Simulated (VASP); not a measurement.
# CsCaBr3 (Pm-3m) in VASP: notebook, part 2 of 2

VASP 6.6.1. Earlier steps stand in the parts before.

## Step 3: Single point, r2SCAN

This run uses another cell than the first one, of 36.46 Å³/atom.

File POSCAR:

```
CsCaBr3
1.0
    5.6703516509      0.0000000000      0.0000000000
    0.0000000000      5.6703516509      0.0000000000
    0.0000000000      0.0000000000      5.6703516509
Cs Ca Br
1 1 3
Direct
    0.0000000000      0.0000000000      0.0000000000
    0.5000000000      0.5000000000      0.5000000000
    0.5000000000      0.0000000000      0.5000000000
    0.0000000000      0.5000000000      0.5000000000
    0.5000000000      0.5000000000      0.0000000000
```

File INCAR.step1:

```
ALGO     = Normal         # electronic algorithm
EDIFF    = 1E-4           # SCF threshold, eV
ENCUT    = 520            # plane-wave cutoff, eV
GGA      = PE             # functional
ISMEAR   = 1              # smearing method
LASPH    = True           # aspherical terms in the spheres
LCHARG   = False          # write CHGCAR
LREAL    = False          # projectors in reciprocal space
LWAVE    = True           # write WAVECAR
NBANDS   = 28             # bands
NELM     = 60             # most SCF steps
PREC     = Accurate       # precision mode
SIGMA    = 0.2            # smearing width, eV
```

File INCAR.step2:

```
ALGO     = Normal         # electronic algorithm
EDIFF    = 1E-6           # SCF threshold, eV
ENCUT    = 520            # plane-wave cutoff, eV
ISIF     = 2              # what is computed and relaxed
ISMEAR   = 1              # smearing method
ISTART   = 1            
LASPH    = True           # aspherical terms in the spheres
LCHARG   = False          # write CHGCAR
LMIXTAU  = True         
LREAL    = False          # projectors in reciprocal space
LWAVE    = False          # write WAVECAR
METAGGA  = R2SCAN         # meta-GGA
NBANDS   = 28             # bands
NELM     = 60             # most SCF steps
PREC     = Accurate       # precision mode
SIGMA    = 0.2            # smearing width, eV
```

File KPOINTS:

```
k-points
0
Gamma
  3 3 3
```

Potentials or basis: VASP PAW PBE potentials, release 64 (Cs_sv, Ca_sv, Br).

On the command line:

```sh
$ cat potpaw_PBE.64/Cs_sv/POTCAR potpaw_PBE.64/Ca_sv/POTCAR potpaw_PBE.64/Br/POTCAR > POTCAR
$ cp INCAR.step1 INCAR
$ mpirun -np 1 vasp_std > vasp.out
$ cp INCAR.step2 INCAR
$ mpirun -np 1 vasp_std > vasp.out
```

Wall time 62 s (1 thread of Intel Xeon Platinum 8488C (Sapphire Rapids), shared host); peak memory 0.29 GiB.

The run converged. Its results:

```yaml
Free_energy: -83.0668 eV
Pressure: 0.6 GPa
Band_gap_on_the_k_mesh: 5.42 eV (least direct gap 5.51 eV)
```

Levels at points of the mesh, in eV from the valence-band top:
```tsv
k point	band 18	band 19	band 20	band 21	band 22	band 23
(0.00, 0.00, 0.00)	-0.09	-0.09	-0.09	5.42	5.47	5.47
```

Caveat: the PAW data sets were made with another functional, which shifts forces and pressure a little; spin-orbit coupling is left out, which moves the levels of the heavy elements; an odd mesh through Γ misses points on the zone boundary, where band edges can lie.

## Step 4: Single point, r2SCAN

This run uses another cell than the first one, of 37.58 Å³/atom.

POSCAR: that of step 3 with these lines changed.

```diff
@@ -2,5 +2,5 @@
 1.0
-    5.6703516509      0.0000000000      0.0000000000
-    0.0000000000      5.6703516509      0.0000000000
-    0.0000000000      0.0000000000      5.6703516509
+    5.7276318071      0.0000000000      0.0000000000
+    0.0000000000      5.7276318071      0.0000000000
+    0.0000000000      0.0000000000      5.7276318071
 Cs Ca Br
```

File INCAR.step1:

```
  PREC = Accurate
  ENCUT = 520
  ISMEAR = 1
  SIGMA = 0.2
  LREAL = F
  LASPH = T
  NELM = 60
  NBANDS = 28
  GGA = PE
  ALGO = Normal
  EDIFF = 1E-4
  LWAVE = T
  LCHARG = F
```

File INCAR.step2:

```
  PREC = Accurate
  ENCUT = 520
  EDIFF = 1E-7
  ISMEAR = 1
  SIGMA = 0.2
  LREAL = F
  LASPH = T
  NELM = 60
  ALGO = Normal
  ISIF = 2
  LWAVE = F
  LCHARG = T
  METAGGA = R2SCAN
  LMIXTAU = T
  LELF = T
  LVHAR = T
  NBANDS = 28
  ISTART = 1
```

File KPOINTS:

```
Automatic mesh
0
Gamma
  3 3 3
```

On the command line:

```sh
$ cat potpaw_PBE.64/Cs_sv/POTCAR potpaw_PBE.64/Ca_sv/POTCAR potpaw_PBE.64/Br/POTCAR > POTCAR
$ cp INCAR.step1 INCAR
$ mpirun -np 1 vasp_std > vasp.out
$ cp INCAR.step2 INCAR
$ mpirun -np 1 vasp_std > vasp.out
```

Wall time 72 s (1 thread of Intel Xeon Platinum 8488C (Sapphire Rapids), shared host); peak memory 0.36 GiB.

Results (log left out):

| Quantity | Value |
| --- | --- |
| Free energy | -83.0746 eV |
| Pressure | -0.1 GPa |
| Band gap on the k mesh | 5.32 eV (least direct gap 5.42 eV) |

Levels at points of the mesh, in eV from the valence-band top:
| k point | band 17 | band 18 | band 19 | band 20 | band 21 | band 22 | band 23 | band 24 |
| --- | --- | --- | --- | --- | --- | --- | --- | --- |
| (0.00, 0.00, 0.00) | -0.41 | -0.10 | -0.10 | -0.10 | 5.32 | 5.47 | 5.47 | 5.47 |

Caveat: the PAW data sets were made with another functional, which shifts forces and pressure a little; spin-orbit coupling is left out, which moves the levels of the heavy elements; an odd mesh through Γ misses points on the zone boundary, where band edges can lie.

## Step 5: Single point, r2SCAN

This run uses another cell than the first one, of 38.70 Å³/atom.

POSCAR: that of step 4 with these lines changed.

```diff
@@ -2,5 +2,5 @@
 1.0
-    5.7276318071      0.0000000000      0.0000000000
-    0.0000000000      5.7276318071      0.0000000000
-    0.0000000000      0.0000000000      5.7276318071
+    5.7837886412      0.0000000000      0.0000000000
+    0.0000000000      5.7837886412      0.0000000000
+    0.0000000000      0.0000000000      5.7837886412
 Cs Ca Br
```

File INCAR.step1:

```
SYSTEM = CsCaBr3
PREC     = Accurate       ! precision mode
ENCUT    = 520            ! plane-wave cutoff, eV
ISMEAR   = 1              ! smearing method
SIGMA    = 0.2            ! smearing width, eV
LREAL    = .False.        ! projectors in reciprocal space
LASPH    = .True.         ! aspherical terms in the spheres
NELM     = 60             ! most SCF steps
NBANDS   = 28             ! bands
GGA      = PE             ! functional
ALGO     = Normal         ! electronic algorithm
EDIFF    = 1E-4           ! SCF threshold, eV
LWAVE    = .True.         ! write WAVECAR
LCHARG   = .False.        ! write CHGCAR
```

File INCAR.step2:

```
SYSTEM = CsCaBr3
PREC     = Accurate       ! precision mode
ENCUT    = 520            ! plane-wave cutoff, eV
EDIFF    = 1E-6           ! SCF threshold, eV
ISMEAR   = 1              ! smearing method
SIGMA    = 0.2            ! smearing width, eV
LREAL    = .False.        ! projectors in reciprocal space
LASPH    = .True.         ! aspherical terms in the spheres
NELM     = 60             ! most SCF steps
ALGO     = Normal         ! electronic algorithm
ISIF     = 2              ! what is computed and relaxed
LWAVE    = .False.        ! write WAVECAR
LCHARG   = .False.        ! write CHGCAR
METAGGA  = R2SCAN         ! meta-GGA
LMIXTAU  = .True.       
NBANDS   = 28             ! bands
ISTART   = 1
```

File KPOINTS:

```
Automatic mesh
0
Gamma
  3 3 3
  0 0 0
```

On the command line:

```sh
$ cat potpaw_PBE.64/Cs_sv/POTCAR potpaw_PBE.64/Ca_sv/POTCAR potpaw_PBE.64/Br/POTCAR > POTCAR
$ cp INCAR.step1 INCAR
$ mpirun -np 1 vasp_std > vasp.out
$ cp INCAR.step2 INCAR
$ mpirun -np 1 vasp_std > vasp.out
```

It took 69 s on 1 thread of Intel Xeon Platinum 8488C (Sapphire Rapids), shared host; peak memory 0.36 GiB.

Results (log left out):

```yaml
Free_energy: -83.0597 eV
Pressure: -0.7 GPa
Band_gap_on_the_k_mesh: 5.22 eV (least direct gap 5.33 eV)
```

Levels at points of the mesh, in eV from the valence-band top:
```csv
k point,band 17,band 18,band 19,band 20,band 21,band 22,band 23,band 24
"(0.00, 0.00, 0.00)",-0.39,-0.11,-0.11,-0.11,5.22,5.46,5.46,5.46
```

Caveat: the PAW data sets were made with another functional, which shifts forces and pressure a little; spin-orbit coupling is left out, which moves the levels of the heavy elements; an odd mesh through Γ misses points on the zone boundary, where band edges can lie.

## Step 6: Single point, r2SCAN

This run uses another cell than the first one, of 39.81 Å³/atom.

POSCAR: that of step 5 with these lines changed.

```diff
@@ -2,5 +2,5 @@
 1.0
-    5.7837886412      0.0000000000      0.0000000000
-    0.0000000000      5.7837886412      0.0000000000
-    0.0000000000      0.0000000000      5.7837886412
+    5.8388756579      0.0000000000      0.0000000000
+    0.0000000000      5.8388756579      0.0000000000
+    0.0000000000      0.0000000000      5.8388756579
 Cs Ca Br
```

File INCAR.step1:

```
SYSTEM = CsCaBr3
PREC = Accurate ; ENCUT = 520
ISMEAR = 1 ; SIGMA = 0.2
LREAL = .FALSE. ; LASPH = .TRUE.
NELM = 100 ; NBANDS = 28
GGA = PE ; ALGO = Normal
EDIFF = 1E-4 ; LWAVE = .TRUE.
LCHARG = .FALSE.
```

File INCAR.step2:

```
SYSTEM = CsCaBr3
PREC = Accurate ; ENCUT = 520
EDIFF = 1E-7 ; ISMEAR = 1
SIGMA = 0.2 ; LREAL = .FALSE.
LASPH = .TRUE. ; NELM = 100
ALGO = Normal ; ISIF = 2
LWAVE = .FALSE. ; LCHARG = .FALSE.
METAGGA = R2SCAN ; LMIXTAU = .TRUE.
NBANDS = 28 ; ISTART = 1
```

File KPOINTS:

```
regular mesh
0
G
  3 3 3
  0 0 0
```

Potentials or basis: VASP PAW PBE potentials, release 64 (Cs_sv, Ca_sv, Br).

On the command line:

```sh
$ cat potpaw_PBE.64/Cs_sv/POTCAR potpaw_PBE.64/Ca_sv/POTCAR potpaw_PBE.64/Br/POTCAR > POTCAR
$ cp INCAR.step1 INCAR
$ mpirun -np 1 vasp_std > vasp.out
$ cp INCAR.step2 INCAR
$ mpirun -np 1 vasp_std > vasp.out
```

Run time: 69 s. Hardware: 1 thread of Intel Xeon Platinum 8488C (Sapphire Rapids), shared host; peak memory 0.37 GiB.

It converged, with:

| Quantity | Value |
| --- | --- |
| Free energy | -83.0256 eV |
| Pressure | -1.2 GPa |
| Band gap on the k mesh | 5.13 eV (least direct gap 5.25 eV) |

Levels at points of the mesh, in eV from the valence-band top:
| k point | band 18 | band 19 | band 20 | band 21 | band 22 | band 23 |
| --- | --- | --- | --- | --- | --- | --- |
| (0.00, 0.00, 0.00) | -0.12 | -0.12 | -0.12 | 5.13 | 5.45 | 5.45 |

Caveat: the PAW data sets were made with another functional, which shifts forces and pressure a little; spin-orbit coupling is left out, which moves the levels of the heavy elements; an odd mesh through Γ misses points on the zone boundary, where band edges can lie.

## Step 7: The runs side by side

| cell | gap on the mesh (eV) | pressure (GPa) |
| --- | --- | --- |
| a = 5.612 Å, 5 atoms | 5.47 | 1.4 |
| a = 5.670 Å, 5 atoms | 5.42 | 0.6 |
| a = 5.728 Å, 5 atoms | 5.32 | -0.1 |
| a = 5.784 Å, 5 atoms | 5.22 | -0.7 |
| a = 5.839 Å, 5 atoms | 5.13 | -1.2 |

Alike in all rows: task single point; level r2SCAN; potentials or basis VASP PAW PBE potentials, release 64 (Cs_sv, Ca_sv, Br); no spin polarisation; k mesh 3 × 3 × 3; cutoff (eV) 520; smearing methfessel-paxton 0.2 eV.

Caveats: the PAW data sets were made with another functional, which shifts forces and pressure a little; spin-orbit coupling is left out, which moves the levels of the heavy elements; an odd mesh through Γ misses points on the zone boundary, where band edges can lie.

Absolute energies hang on the potentials; compare differences alone.
